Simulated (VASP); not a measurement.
# Cu3Sb (Fm-3m) in VASP: notebook

One crystal, Cu3Sb, is run at these levels: PBEsol+D3(BJ); tasks: single point.

Program: VASP 6.6.1. These are calculated values, not measurements. Logs are shortened: lines on timing, memory, paths and dates and some standing lists are left out, and cuts for length are marked.

## Step 1: The crystal as given

It takes space group Fm-3m (No. 225, cubic). Conventional cell: a = 6.055 Å, b = 6.055 Å, c = 6.055 Å, α = 90.00°, β = 90.00°, γ = 90.00°. Cu (site symmetry m-3m) has 8 Cu at 2.62 Å as nearest neighbours. Around Cu (site symmetry -43m) lie 4 Cu at 2.62 Å and 4 Sb at 2.62 Å. Around Sb (site symmetry m-3m) lie 8 Cu at 2.62 Å.

The cell comes from a database or a generator and needn't be the stable form of this composition.

## Step 2: Single point, PBEsol+D3(BJ)

Input file INCAR:

```
ALGO = Normal
EDIFF = 1E-6
ENCUT = 520
GGA = PS
ISIF = 2
ISMEAR = -1
IVDW = 12
LASPH = True
LCHARG = False
LREAL = False
LWAVE = False
NBANDS = 27
NELM = 60
PREC = Accurate
SIGMA = 0.05
```

Input file KPOINTS:

```
k-points
0
Gamma
  12 12 12
```

Input file POSCAR:

```
Cu3Sb
1.0
    0.0000000000      3.0275460724      3.0275460724
    3.0275460724      0.0000000000      3.0275460724
    3.0275460724      3.0275460724      0.0000000000
Cu Sb
3 1
Direct
    0.5000000000      0.5000000000      0.5000000000
    0.2500000000      0.2500000000      0.2500000000
    0.7500000000      0.7500000000      0.7500000000
    0.0000000000      0.0000000000      0.0000000000
```

Potentials or basis: VASP PAW PBE potentials, release 64 (Cu, Sb).

On the command line:

```console
> cat potpaw_PBE.64/Cu/POTCAR potpaw_PBE.64/Sb/POTCAR > POTCAR
> mpirun -np 1 vasp_std > vasp.out
```

OUTCAR:

```text
EDIFF = 1E-6
   ENCUT = 520
   GGA = PS
   ISIF = 2
   ISMEAR = -1
   IVDW = 12
   LASPH = True
   LREAL = False
   NELM = 60
   PREC = Accurate
 IVDW          = 12

 ion  position               nearest neighbor table
   1  0.500  0.500  0.500-   2 2.62   2 2.62   2 2.62   2 2.62   3 2.62   3 2.62   3 2.62   3 2.62
                             4 3.03   4 3.03   4 3.03   4 3.03   4 3.03   4 3.03
   2  0.250  0.250  0.250-   4 2.62   4 2.62   4 2.62   1 2.62   4 2.62   1 2.62   1 2.62   1 2.62

   3  0.750  0.750  0.750-   1 2.62   1 2.62   1 2.62   1 2.62   4 2.62   4 2.62   4 2.62   4 2.62

   4  0.000  0.000  0.000-   3 2.62   3 2.62   3 2.62   2 2.62   3 2.62   2 2.62   2 2.62   2 2.62
                             1 3.03   1 3.03   1 3.03   1 3.03   1 3.03   1 3.03

  LATTYP: Found a face centered cubic cell.
 ALAT       =     6.0550921448

  Lattice vectors:

 A1 = (   0.0000000000,   3.0275460724,   3.0275460724)
 A2 = (   3.0275460724,   0.0000000000,   3.0275460724)
 A3 = (   3.0275460724,   3.0275460724,   0.0000000000)

Analysis of symmetry for initial positions (statically):
=====================================================================
 Subroutine PRICEL returns:
 Original cell was already a primitive cell.

 Routine SETGRP: Setting up the symmetry group for a
 face centered cubic supercell.

 Subroutine GETGRP returns: Found 48 space group operations
 (whereof 48 operations were pure point group operations)
 out of a pool of 48 trial point group operations.

The static configuration has the point symmetry O_h .

Analysis of symmetry for dynamics (positions and initial velocities):
=====================================================================
 Subroutine PRICEL returns:
 Original cell was already a primitive cell.

 Routine SETGRP: Setting up the symmetry group for a
 face centered cubic supercell.

 Subroutine GETGRP returns: Found 48 space group operations
 (whereof 48 operations were pure point group operations)
 out of a pool of 48 trial point group operations.

The dynamic configuration has the point symmetry O_h .

 Subroutine INISYM returns: Found 48 space group operations
 (whereof 48 operations are pure point group operations),
 and found     1 'primitive' translations

----------------------------------------------------------------------------------------

                                     Primitive cell

  volume of cell :      55.5012

  direct lattice vectors                    reciprocal lattice vectors
     0.000000000  3.027546072  3.027546072    -0.165150253  0.165150253  0.165150253
     3.027546072  0.000000000  3.027546072     0.165150253 -0.165150253  0.165150253
     3.027546072  3.027546072  0.000000000     0.165150253  0.165150253 -0.165150253

  length of vectors
     4.281596716  4.281596716  4.281596716     0.286048629  0.286048629  0.286048629

  position of ions in fractional coordinates (direct lattice)
     0.500000000  0.500000000  0.500000000
     0.250000000  0.250000000  0.250000000
     0.750000000  0.750000000  0.750000000
     0.000000000  0.000000000  0.000000000

  ion indices of the primitive-cell ions
   primitive index   ion index
                 1           1
                 2           2
                 3           3
                 4           4

----------------------------------------------------------------------------------------

 KPOINTS: k-points

Automatic generation of k-mesh.
 Grid dimensions read from file:
 generate k-points for:   12   12   12

 Generating k-lattice:

  Cartesian coordinates                     Fractional coordinates (reciprocal lattice)
    -0.013762521  0.013762521  0.013762521     0.083333333  0.000000000  0.000000000
     0.013762521 -0.013762521  0.013762521     0.000000000  0.083333333  0.000000000
     0.013762521  0.013762521 -0.013762521     0.000000000  0.000000000  0.083333333

  Length of vectors
     0.023837386  0.023837386  0.023837386

  Shift w.r.t. Gamma in fractional coordinates (k-lattice)
     0.000000000  0.000000000  0.000000000

 Subroutine IBZKPT returns following result:
 ===========================================

 Found     72 irreducible k-points:

 Following reciprocal coordinates:
            Coordinates               Weight
  0.000000  0.000000  0.000000      1.000000
  0.083333  0.000000  0.000000      8.000000
  0.166667  0.000000  0.000000      8.000000
  0.250000  0.000000  0.000000      8.000000
  0.333333  0.000000  0.000000      8.000000
  0.416667  0.000000  0.000000      8.000000
[... 16 lines left out ...]
  0.500000  0.166667  0.000000     24.000000
 -0.416667  0.166667  0.000000     24.000000
 [... further k-points ...]
   k-points           NKPTS =     72   k-points in BZ     NKDIM =     72   number of bands    NBANDS=     27
   number of dos      NEDOS =    301   number of ions     NIONS =      4
   total plane-waves  NPLWV =  32768
   dimension x,y,z NGX =    32 NGY =   32 NGZ =   32
   dimension x,y,z NGXF=    64 NGYF=   64 NGZF=   64
   ions per type =               3   1
   NGX,Y,Z   is equivalent  to a cutoff of  12.42, 12.42, 12.42 a.u.
   NGXF,Y,Z  is equivalent  to a cutoff of  24.85, 24.85, 24.85 a.u.
 SYSTEM =  unknown system
   PREC   = accura    normal or accurate (medium, high low for compatibility)
   ISTART =      0    job   : 0-new  1-cont  2-samecut
   ICHARG =      2    charge: 1-file 2-atom 10-const
   ISPIN  =      1    spin polarized calculation?
   LNONCOLLINEAR =      F non collinear calculations
   LSORBIT =      F    spin-orbit coupling
   LASPH  =      T    aspherical Exc in radial PAW
   ENCUT  =  520.0 eV  38.22 Ry    6.18 a.u.   7.96  7.96  7.96*2*pi/ulx,y,z
   NELM   =     60;   NELMIN=  2; NELMDL= -5     # of ELM steps
   EDIFF  = 0.1E-05   stopping-criterion for ELM
   LREAL  =      F    real-space projection
   EDIFFG = 0.1E-04   stopping-criterion for IOM
   NSW    =      0    number of steps for IOM
   IBRION =     -1    ionic relax: 0-MD 1-quasi-New 2-CG
   NFREE  =      0    steps in history (QN), initial steepest desc. (CG)
   ISIF   =      2    stress and relaxation
   ISYM   =      2    0-nonsym 1-usesym 2-fastsym
   POTIM  = 0.5000    time-step for ionic-motion
   TEBEG  =    0.0;   TEEND  =   0.0 temperature during run
   PSTRESS=    0.0 pullay stress
   NELECT =      38.0000    total number of electrons
   NUPDOWN=      -1.0000    fix difference up-down
   EMIN   =  10.00;   EMAX   =-10.00  energy-range for DOS
   EFERMI =   0.00;   METHOD = LEGACY
   ISMEAR =    -1;   SIGMA  =   0.05  broadening in eV -4-tet -1-fermi 0-gaus
   EFERMI_NEDOS =   21; number of points for ismear=-14 and -15
   IALGO  =     38    algorithm
   IMIX   =      4    mixing-type and parameters
     AMIX     =   0.40;   BMIX     =  1.00
     AMIX_MAG =   1.60;   BMIX_MAG =  1.00
  volume/ion in A,a.u.               =      13.88        93.64
  Fermi-wavevector in a.u.,A,eV,Ry     =   1.442897  2.726680 28.326665  2.081951
  Thomas-Fermi vector in A             =   2.561365
   LORBIT       =      0    0 simple, 1 ext, 2 COOP (PROOUT), +10 PAW based schemes
   GGA     = PS    functional components
   LHFCALC =     F    Hartree Fock is set to
   AEXX    =    0.0000 exact exchange contribution
   IVDW    =    12    specifies the selected vdW correction
   LEPSILON=     F    determine dielectric tensor
   LRPA    =     F    only Hartree local field effects (RPA)
 non-spin polarized calculation
  energy-cutoff  :      520.00
  volume of cell :       55.50
 maximum number of plane-waves:      1524
   NGX = 15   NGY = 15   NGZ = 15

 number of electron      38.0000043 magnetization

 Free energy of the ion-electron system (eV)
  ---------------------------------------------------
  ext. energy  EPLUGINS =         0.00000000
  ---------------------------------------------------
  free energy    TOTEN  =       -16.77672275 eV

  energy without entropy =      -16.76726551  energy(sigma->0) =      -16.77199413

 E-fermi :  10.1657     XC(G=0): -12.4424

 val. band max:       10.1649127449   @ k =  -0.4167   0.3333   0.0000
 cond. band min:      10.1969218671   @ k =   0.3333   0.0000   0.0000
 fundamental gap:      0.0320091222
 Fermi energy:        10.1656532833

 k-point     1 :       0.0000    0.0000    0.0000
  band No.  band energies     occupation
      1      -3.2103      2.00000
      2       4.5741      2.00000
      3       4.5741      2.00000
      4       4.5741      2.00000
      5       5.1709      2.00000
      6       5.1709      2.00000
[... 19 lines left out ...]
     26      14.7199      0.00000
     27      14.7199      0.00000

 k-point     2 :       0.0833    0.0000    0.0000
  band No.  band energies     occupation
      1      -3.1331      2.00000
      2       4.4463      2.00000
      3       4.5689      2.00000
      4       4.5689      2.00000
      5       5.2081      2.00000
      6       5.2081      2.00000
[... 19 lines left out ...]
     26      14.6401      0.00000
     27      15.1478      0.00000

 k-point     3 :       0.1667    0.0000    0.0000
  band No.  band energies     occupation
      1      -2.9061      2.00000
      2       4.0601      2.00000
      3       4.5610      2.00000
      4       4.5610      2.00000
      5       5.3055      2.00000
      6       5.3055      2.00000
[... 19 lines left out ...]
     26      14.7672      0.00000
     27      16.7587      0.00000

 k-point     4 :       0.2500    0.0000    0.0000
  band No.  band energies     occupation
      1      -2.5459      2.00000
      2       3.4212      2.00000
      3       4.5611      2.00000
      4       4.5611      2.00000
      5       5.4331      2.00000
      6       5.4331      2.00000
[... 19 lines left out ...]
     26      15.4491      0.00000
     27      18.7744      0.00000
[... 516 lines left out ...]
      4       4.7410      2.00000
      5       5.3635      2.00000
      6       5.5565      2.00000
[... 19 lines left out ...]
     26      18.7399      0.00000
     27      20.5088      0.00000

 k-point    23 :       0.5000    0.1667    0.0000
  band No.  band energies     occupation
      1      -1.3590      2.00000
      2       2.0295      2.00000
      3       4.1379      2.00000
      4       4.7062      2.00000
      5       5.3265      2.00000
      6       5.6224      2.00000
[... 19 lines left out ...]
     26      18.8714      0.00000
     27      19.7648      0.00000

 k-point    24 :      -0.4167    0.1667    0.0000
  band No.  band energies     occupation
      1      -1.2967      2.00000
      2       1.9563      2.00000
      3       4.0893      2.00000
      4       4.6493      2.00000
      5       5.3180      2.00000
      6       5.6672      2.00000
[... 19 lines left out ...]
     26      17.3374      0.00000
     27      21.1451      0.00000

 [... further k-points ...]

------------------------ aborting loop because EDIFF is reached ----------------------------------------

 Edisp (eV)   -2.24839

 E8    (eV) :    -1.4941

  FORCE on cell =-STRESS in cart. coord.  units (eV):
  Direction    XX          YY          ZZ          XY          YZ          ZX
  --------------------------------------------------------------------------------------
  -------------------------------------------------------------------------------------
  Total      -0.46397    -0.46397    -0.46397     0.00000     0.00000    -0.00000
  in kB     -13.39362   -13.39362   -13.39362     0.00000     0.00000    -0.00000
  external pressure =      -13.39 kB  Pullay stress =        0.00 kB

 VOLUME and BASIS-vectors are now :
 -----------------------------------------------------------------------------
  energy-cutoff  :      520.00
  volume of cell :       55.50
      direct lattice vectors                 reciprocal lattice vectors
     0.000000000  3.027546072  3.027546072    -0.165150253  0.165150253  0.165150253
     3.027546072  0.000000000  3.027546072     0.165150253 -0.165150253  0.165150253
     3.027546072  3.027546072  0.000000000     0.165150253  0.165150253 -0.165150253

 POSITION                                       TOTAL-FORCE (eV/Angst)
 -----------------------------------------------------------------------------------
      3.02755      3.02755      3.02755         0.000000      0.000000     -0.000000
      1.51377      1.51377      1.51377        -0.000000     -0.000000     -0.000000
      4.54132      4.54132      4.54132         0.000000      0.000000      0.000000
      0.00000      0.00000      0.00000         0.000000      0.000000     -0.000000
 -----------------------------------------------------------------------------------
    total drift:                               -0.000000     -0.000000      0.000000

  FREE ENERGIE OF THE ION-ELECTRON SYSTEM (eV)
  ---------------------------------------------------
  free  energy   TOTEN  =       -19.0251114659 eV

  energy  without entropy=      -19.0156542249  energy(sigma->0) =      -19.02038285
```

Run time: 60 s. Hardware: 1 thread of Intel Xeon Platinum 8488C (Sapphire Rapids), shared host; peak memory 0.24 GiB.

Results:

- Free energy: -19.0251 eV
- Pressure: -1.3 GPa
- Band gap on the k mesh: none (metal or under the smearing width)
- Dispersion energy per atom: -0.562 eV

Caveat: three body term missing; the PAW data sets were made with another functional, which shifts forces and pressure a little; pairwise dispersion overbinds metals, which lowers pressure and volume.

## Step 3: Single point, PBEsol+D3(BJ)

This run uses another cell than the first one, of 15.08 Å³/atom, 1.087 times its volume.

Input file INCAR:

```
SYSTEM = Cu3Sb
ALGO = Normal ; EDIFF = 1E-6
ENCUT = 520 ; GGA = PS
ISIF = 2 ; ISMEAR = -1
IVDW = 12 ; LASPH = .True.
LCHARG = .False. ; LREAL = .False.
LWAVE = .False. ; NBANDS = 27
NELM = 100 ; PREC = Accurate
SIGMA = 0.05
```

Input file KPOINTS:

```
k-points
0
Gamma
  12 12 12
  0 0 0
```

Input file POSCAR:

```
Cu3Sb
1.0
    0.0000000000      3.1129520000      3.1129520000
    3.1129520000      0.0000000000      3.1129520000
    3.1129520000      3.1129520000      0.0000000000
Cu Sb
3 1
Direct
    0.5000000000      0.5000000000      0.5000000000
    0.2500000000      0.2500000000      0.2500000000
    0.7500000000      0.7500000000      0.7500000000
    0.0000000000      0.0000000000      0.0000000000
```

Potentials or basis: VASP PAW PBE potentials, release 64 (Cu, Sb).

On the command line:

```console
> cat potpaw_PBE.64/Cu/POTCAR potpaw_PBE.64/Sb/POTCAR > POTCAR
> mpirun -np 1 vasp_std > vasp.out
```

OUTCAR:

```text
SYSTEM = Cu3Sb
   EDIFF = 1E-6
   ENCUT = 520
   GGA = PS
   ISIF = 2
   ISMEAR = -1
   IVDW = 12
   LASPH = .True.
   LREAL = .False.
   NELM = 100
   PREC = Accurate
 IVDW          = 12

 ion  position               nearest neighbor table
   1  0.500  0.500  0.500-   2 2.70   2 2.70   2 2.70   2 2.70   3 2.70   3 2.70   3 2.70   3 2.70
                             4 3.11   4 3.11   4 3.11   4 3.11   4 3.11   4 3.11
   2  0.250  0.250  0.250-   4 2.70   4 2.70   4 2.70   1 2.70   4 2.70   1 2.70   1 2.70   1 2.70

[... 928 lines left out ...]
  FORCE on cell =-STRESS in cart. coord.  units (eV):
  Direction    XX          YY          ZZ          XY          YZ          ZX
  --------------------------------------------------------------------------------------
  -------------------------------------------------------------------------------------
  Total      -3.73383    -3.73383    -3.73383     0.00000     0.00000    -0.00000
  in kB     -99.15563   -99.15563   -99.15563     0.00000     0.00000    -0.00000
  external pressure =      -99.16 kB  Pullay stress =        0.00 kB

 VOLUME and BASIS-vectors are now :
 -----------------------------------------------------------------------------
  energy-cutoff  :      520.00
  volume of cell :       60.33
      direct lattice vectors                 reciprocal lattice vectors
     0.000000000  3.112952000  3.112952000    -0.160619245  0.160619245  0.160619245
     3.112952000  0.000000000  3.112952000     0.160619245 -0.160619245  0.160619245
     3.112952000  3.112952000  0.000000000     0.160619245  0.160619245 -0.160619245

 POSITION                                       TOTAL-FORCE (eV/Angst)
 -----------------------------------------------------------------------------------
      3.11295      3.11295      3.11295         0.000000      0.000000      0.000000
      1.55648      1.55648      1.55648         0.000000     -0.000000     -0.000000
      4.66943      4.66943      4.66943        -0.000000      0.000000      0.000000
      0.00000      0.00000      0.00000         0.000000      0.000000      0.000000
 -----------------------------------------------------------------------------------
    total drift:                                0.000000      0.000000      0.000000

  FREE ENERGIE OF THE ION-ELECTRON SYSTEM (eV)
  ---------------------------------------------------
  free  energy   TOTEN  =       -18.8463598336 eV

  energy  without entropy=      -18.8363569212  energy(sigma->0) =      -18.84135838
```

Wall time 1.8 min (1 thread of Intel Xeon Platinum 8488C (Sapphire Rapids), shared host); peak memory 0.27 GiB.

Results:

| Property | Result |
| --- | --- |
| Free energy | -18.8464 eV |
| Pressure | -9.9 GPa |
| Band gap on the k mesh | none (metal or under the smearing width) |
| Dispersion energy per atom | -0.517 eV |

Caveat: three body term missing; the PAW data sets were made with another functional, which shifts forces and pressure a little; pairwise dispersion overbinds metals, which lowers pressure and volume.
